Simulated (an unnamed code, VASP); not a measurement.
# Na2H4Pt: VASP beside the unnamed code

Wanted: the spread between two codes on one cell, functional and k mesh. The cell is taken from a series of runs on this material, whose earlier steps may have relaxed, scaled, displaced or heated it; both programs get it as it stands.

Method: plane waves, with VASP 6.6.1 beside it; LDA, in the unnamed code.

## 1. The starting structure

Symmetry: I4/mmm, No. 139, tetragonal system. The conventional cell has a = 5.270 Å, b = 5.270 Å, c = 6.800 Å, α = 90.00°, β = 90.00°, γ = 90.00°. Na has 8 H at 2.54 Å nearest. Nearest to H lie 1 Pt at 1.59 Å and 2 H at 2.26 Å and 4 Na at 2.54 Å. Nearest to Pt lie 4 H at 1.59 Å. Farther neighbours are not listed.

## 2. The unnamed code: G0W0 gap, LDA

The unnamed code runs on its PAW soft_1 files.

Quasiparticle shifts depend on high empty states and on the cores, so they are the hardest test of two PAW sets.

The input, input.yaml:

```yaml
crystal:
  lattice:
    - [-2.635, 2.635, 3.4]
    - [2.635, -2.635, 3.4]
    - [2.635, 2.635, -3.4]
  atoms:
    - { symbol: Na, position: [0.75, 0.25, 0.5] }
    - { symbol: Na, position: [0.25, 0.75, 0.5] }
    - { symbol: H, position: [0.214, 0.214, 0.428] }
    - { symbol: H, position: [0.214, 0.786, 0.0] }
    - { symbol: H, position: [0.786, 0.786, 0.572] }
    - { symbol: H, position: [0.786, 0.214, 0.0] }
    - { symbol: Pt, position: [0.0, 0.0, 0.0] }
kpoints:
  mp_grid: { grid: [2, 2, 2] }
hamiltonian:
  xc: lda
  pseudopotentials: { kind: paw, paw: { folder: soft_1 }, xc_functional: pbe }
scf:
  occupations: { method: fixed }
gw:
  n_empty_bands: 393
  ecut_chi: 150.0
  qp_bands: [v8, c1]
  screening: { model: contour_deformation }
```

The run is started by

```console
> dft run input.yaml --threads 8 --pin off --max-ram 18432MiB --backend cpu --events-out ev --progress --plain --runs-dir out
```

Numbers of over 12 decimals in the logs are rounded to 6 here.

What it wrote:

```text
Engine: dft, x86_64-unknown-linux-gnu
Pseudopotentials: kind: paw
Pseudopotential: Na, paw, valence charge 9, recommended cutoff 420 eV (normal), soft_1/Na.paw
Pseudopotential: H, paw, valence charge 1, recommended cutoff 420 eV (normal), soft_1/H.paw
Pseudopotential: Pt, paw, valence charge 18, recommended cutoff 420 eV (normal), soft_1/Pt.paw
Functional definition: SPW92
  exchange = slater_x
  correlation = pw_c
Crystal: 7 atoms, lattice volume = 94.428 Å³
Basis set: ecut = 420 eV, 1819 PW (Γ)
Bands: 27, of which v1, the nominal top of the filled ones, is band 20 counted from 1 (19 counted from 0)
Symmetry: 16 space group operations
Space group: I4/mmm (ITA 139), of the structure as read, at distance tolerance 4.6e-5 Å
k-points: 4 of 8
Non-local potential: Na, projectors of the file, l = 0: 3, l = 1: 2, l = 2: 1
Non-local potential: H, projectors of the file, l = 0: 2, l = 1: 1
Non-local potential: Pt, projectors of the file, l = 0: 3, l = 1: 2, l = 2: 2, l = 3: 1
PAW form: soft (Blöchl's): semilocal exchange-correlation on the pseudo side does not see the compensation charge
PAW frozen core: Na, regenerated for the run's functional, and the local potential with it (the file was generated under x = pbe(κ = 0.804, μ = 0.219515), c = pbe(β = 0.066725))
PAW frozen core: Pt, regenerated for the run's functional, and the local potential with it (the file was generated under x = pbe(κ = 0.804, μ = 0.219515), c = pbe(β = 0.066725))
PAW one-centre angular grid: Na, 110 points (default); XC on 64 Gauss nodes
PAW one-centre angular grid: H, 110 points (default); XC on 64 Gauss nodes
PAW one-centre angular grid: Pt, 590 points (default); XC on 64 Gauss nodes
Initial density: superposition of atomic densities (chi_scale 0.1, normalization cell, long waves kept (reshape's long-wave potential 0.00 eV rms))
Initial wavefunctions: pseudopotential atomic-orbital guess
Functional: x = slater, c = lda
SCF iter   1: F=—  HF=-15249.201258 eV  |F-HF|=—  |Δ(HF+E_count)|=         —  Δρ=1.32e-1  dr2=2.31e1  ethr=3.10e-3  ⟨swp⟩=4.2  Hψ=373  notcnv=0  defer=17
preconditioner: auto → none  [insulator: Δε(μ)=1.989 eV  Ē_g=8.496 eV  n_scr=14 (ndim 8)  ℏωp=15.3 eV  f_vac=0.016  ε∞_Penn≈4.2]
SCF iter   2: F=—  HF=-15250.131218 eV  |F-HF|=—  |Δ(HF+E_count)|=   9.30e-1  Δρ=1.10e-1  dr2=2.03e1  ethr=3.10e-3  ⟨swp⟩=4.0  Hψ=295  notcnv=0  defer=15
SCF iter   3: F=—  HF=-15244.575345 eV  |F-HF|=—  |Δ(HF+E_count)|=    5.56e0  Δρ=2.36e-2  dr2=7.19e-1  ethr=3.10e-3  ⟨swp⟩=3.0  Hψ=248  notcnv=0  defer=20
SCF iter   4: F=—  HF=-15244.598600 eV  |F-HF|=—  |Δ(HF+E_count)|=   2.33e-2  Δρ=2.04e-2  dr2=8.79e-1  ethr=1.80e-3  ⟨swp⟩=2.5  Hψ=182  notcnv=0  defer=18
SCF iter   5: F=—  HF=-15244.434638 eV  |F-HF|=—  |Δ(HF+E_count)|=   1.64e-1  Δρ=9.73e-3  dr2=1.95e-1  ethr=1.80e-3  ⟨swp⟩=1.8  Hψ=146  notcnv=0  defer=19
SCF iter   6: F=—  HF=-15244.391459 eV  |F-HF|=—  |Δ(HF+E_count)|=   4.32e-2  Δρ=3.06e-3  dr2=2.01e-2  ethr=4.88e-4  ⟨swp⟩=2.0  Hψ=126  notcnv=0  defer=18
SCF iter   7: F=—  HF=-15244.386740 eV  |F-HF|=—  |Δ(HF+E_count)|=   4.72e-3  Δρ=9.89e-4  dr2=2.03e-3  ethr=5.02e-5  ⟨swp⟩=2.0  Hψ=142  notcnv=0  defer=20
SCF iter   8: F=—  HF=-15244.386268 eV  |F-HF|=—  |Δ(HF+E_count)|=   4.72e-4  Δρ=1.46e-4  dr2=4.12e-5  ethr=5.07e-6  ⟨swp⟩=2.0  Hψ=137  notcnv=0  defer=20
SCF iter   9: F=—  HF=-15244.386258 eV  |F-HF|=—  |Δ(HF+E_count)|=   9.63e-6  Δρ=3.97e-5  dr2=3.43e-6  ethr=1.03e-7  ⟨swp⟩=2.0  Hψ=124  notcnv=0  defer=11
SCF iter  10: F=-15244.386258 eV  HF=-15244.386258 eV  |F-HF|=3.86e-9  |Δ(HF+E_count)|=   8.54e-7  Δρ=1.73e-6  dr2=4.92e-9  ethr=2.50e-10  ⟨swp⟩=8.0  Hψ=512  notcnv=0
SCF 1 converged in 10 iterations: F = -15244.386258 eV  dr2 = 4.92e-9
  greatest PAW one-centre occupation: 1.000 electrons in one spin orbital (limit 2), on the Pt atom at site 6 (counted from 0), in its partial waves of l = 0
NSCF: frozen V_eff on 4 k-points
G₀W₀ screening: q 1/4
[... further progress lines ...]
NSCF: frozen V_eff on 1 k-points
NSCF: frozen V_eff on 1 k-points
[...]
SCF converged after 10 iterations
Free energy (F): -15244.386258 eV
Harris-Foulkes:  -15244.386258 eV  (|F-HF|=3.86e-9)
Internal energy: -15244.386258 eV  (E = F + TS)
E sigma→0 (E₀):  -15244.386258 eV
Fermi energy:    2.281038 eV
--- Per-component energies (eV) ---
  E_band       = -892.173168
  E_kinetic    = 878.328754
  E_local      = -6042.035457  (includes V_loc(G=0)·N_el)
  E_nonlocal   = 770.442695
  E_hartree    = 2219.483128
  E_xc         = -339.183981
  E_vxc        = -411.999982  (∫ρ·V_xc dr)
  E_paw        = -9758.823151  (= ΣΔE_a)
  E_vpaw       = -525.876594  (= ΣTr[D̂ρ^β])
  E_aug_tail   = -0.002825  (compensation charges beyond the density's cutoff)
  E_ewald      = -2973.341108
  E_core_change = 0.745688  (= ΣΔE_core)
  E_smearing   = -0.000000  (= −TS)
  E_closure    = 0.000000  (closes the sum)
  Σ components = -15244.386258   (vs F -15244.386258, Δ=0.00e0)
--- Band table (eV) ---
  k-point 0: bands = [... 16 lower, 1.5539, 1.6392, 1.9628, 1.9628, 8.4754, 8.7023, 9.5505, 10.2864, ... 3 higher]
  k-point 1: bands = [... 16 lower, 1.4163, 1.4874, 1.7949, 1.9837, 6.3343, 6.4615, 9.4250, 10.6392, ... 3 higher]
  k-point 2: bands = [... 16 lower, 1.5250, 1.6761, 1.9702, 2.0929, 6.6894, 8.1120, 8.9591, 9.6625, ... 3 higher]
  k-point 3: bands = [... 16 lower, 1.2468, 1.7893, 1.7893, 2.2810, 4.2909, 6.8701, 8.5046, 10.5633, ... 3 higher]
--- G₀W₀: contour deformation, 7 samples at zero and on the imaginary axis and 1 off it, 8 q-points, 393 empty bands' worth ---
  eigenvalues of the whole cell's RPA ε∞ on this k-mesh (on a slab, of 1 + 4πα/V) = 3.5187, 3.5187, 3.5268; static W/v taken at q = 0 is 0.283975
    ik  band        ε_KS         Σx   Σc(E_QP)       V_xc       Z   E_QP_lin       E_QP  E_QP is
     0    13     -3.5759   -18.8067     4.4175   -13.2940  0.6988    -4.7060    -4.6710  root
     0    14     -2.2776   -25.0629     4.0364   -20.0523  0.6779    -3.2864    -3.2517  root
     0    15      1.0995   -28.3478     3.9612   -23.3733  0.7194     0.0377     0.0862  root
     0    16      1.5539   -28.2884     3.9810   -23.2953  0.7150     0.4926     0.5417  root
     0    17      1.5539   -28.2884     3.9810   -23.2953  0.7150     0.4926     0.5417  root
     0    18      1.6392   -25.5283     3.3127   -21.2364  0.7186     0.6144     0.6600  root
     0    19      1.9628   -16.2309     2.3730   -12.5289  0.7486     0.5436     0.6338  root
     0    20      1.9628   -16.2309     2.3730   -12.5289  0.7486     0.5436     0.6338  root
     0    21      8.4754    -5.7083    -4.1198   -10.6491  0.7789     9.3209     9.2964  root
     1    13     -2.6612   -21.2336     4.1876   -15.9936  0.6814    -3.7436    -3.7136  root
     1    14     -2.3677   -23.7916     4.0829   -18.6858  0.6887    -3.4210    -3.3905  root
     1    15      0.3768   -15.1439     2.6489   -11.2235  0.7322    -0.9842    -0.8947  root
     1    16      1.2586   -29.0939     3.9934   -24.1008  0.7202     0.2130     0.2590  root
     1    17      1.4163   -27.4666     3.9070   -22.5487  0.7143     0.3556     0.4055  root
     1    18      1.4874   -16.0430     2.4463   -12.2851  0.7469     0.0863     0.1757  root
     1    19      1.7949   -29.3893     4.0289   -24.3636  0.7170     0.7521     0.7981  root
     1    20      1.9837   -24.5970     3.0079   -20.6044  0.7258     0.9549     0.9990  root
     1    21      6.3343    -9.8330    -3.2192   -13.8039  0.7821     7.1070     7.0860  root
     2    13     -2.9067   -20.0323     4.2633   -14.6960  0.6859    -4.0166    -3.9797  root
     2    14     -2.3083   -24.9248     4.0448   -19.8920  0.6821    -3.3290    -3.2963  root
     2    15      0.3367   -14.8620     2.6047   -11.0014  0.7322    -1.0049    -0.9192  root
     2    16      1.1322   -28.3890     3.9494   -23.4339  0.7193     0.0790     0.1266  root
     2    17      1.5250   -27.5290     3.8219   -22.7017  0.7158     0.4711     0.5196  root
     2    18      1.6761   -28.8480     4.0001   -23.8448  0.7161     0.6257     0.6731  root
[...]
3    14     -2.1418   -25.4098     3.9655   -20.4790  0.6811    -3.1381    -3.1071  root
     3    15      0.9177   -27.3070     3.8825   -22.4095  0.7186    -0.1470    -0.0972  root
     3    16      1.2468   -16.0013     2.5796   -12.0961  0.7421    -0.1750    -0.0787  root
     3    17      1.2468   -16.0013     2.5796   -12.0961  0.7421    -0.1750    -0.0787  root
     3    18      1.7893   -29.3694     4.0285   -24.3441  0.7169     0.7465     0.7925  root
     3    19      1.7893   -29.3694     4.0285   -24.3441  0.7169     0.7465     0.7925  root
     3    20      2.2810   -24.7492     2.9011   -20.8569  0.7286     1.2462     1.2898  root
     3    21      4.2909    -4.8093    -3.2019    -8.6832  0.7883     4.9772     4.9629  root
```

Wall time 8.3 s (8 threads of AMD EPYC 7B13 (Zen 3), shared host); peak memory 1.3 GiB.

(Part 1 of 2 ends here.)

[Lines on the potential files, build, host, timing and source positions are cut from VASP's logs without a mark.]

[Logs are printed without paths, hosts, clocks, repeated set-up lines and the standing remarks that a program may print on its own settings, such as how far it seeks lower states.]

[Hosts, paths, dates, database ids (printed as entryN), source tags and the programs' standing remarks are cut or masked in the printed files.]

[VASP runs that did not converge can be left out without a line of their own.]
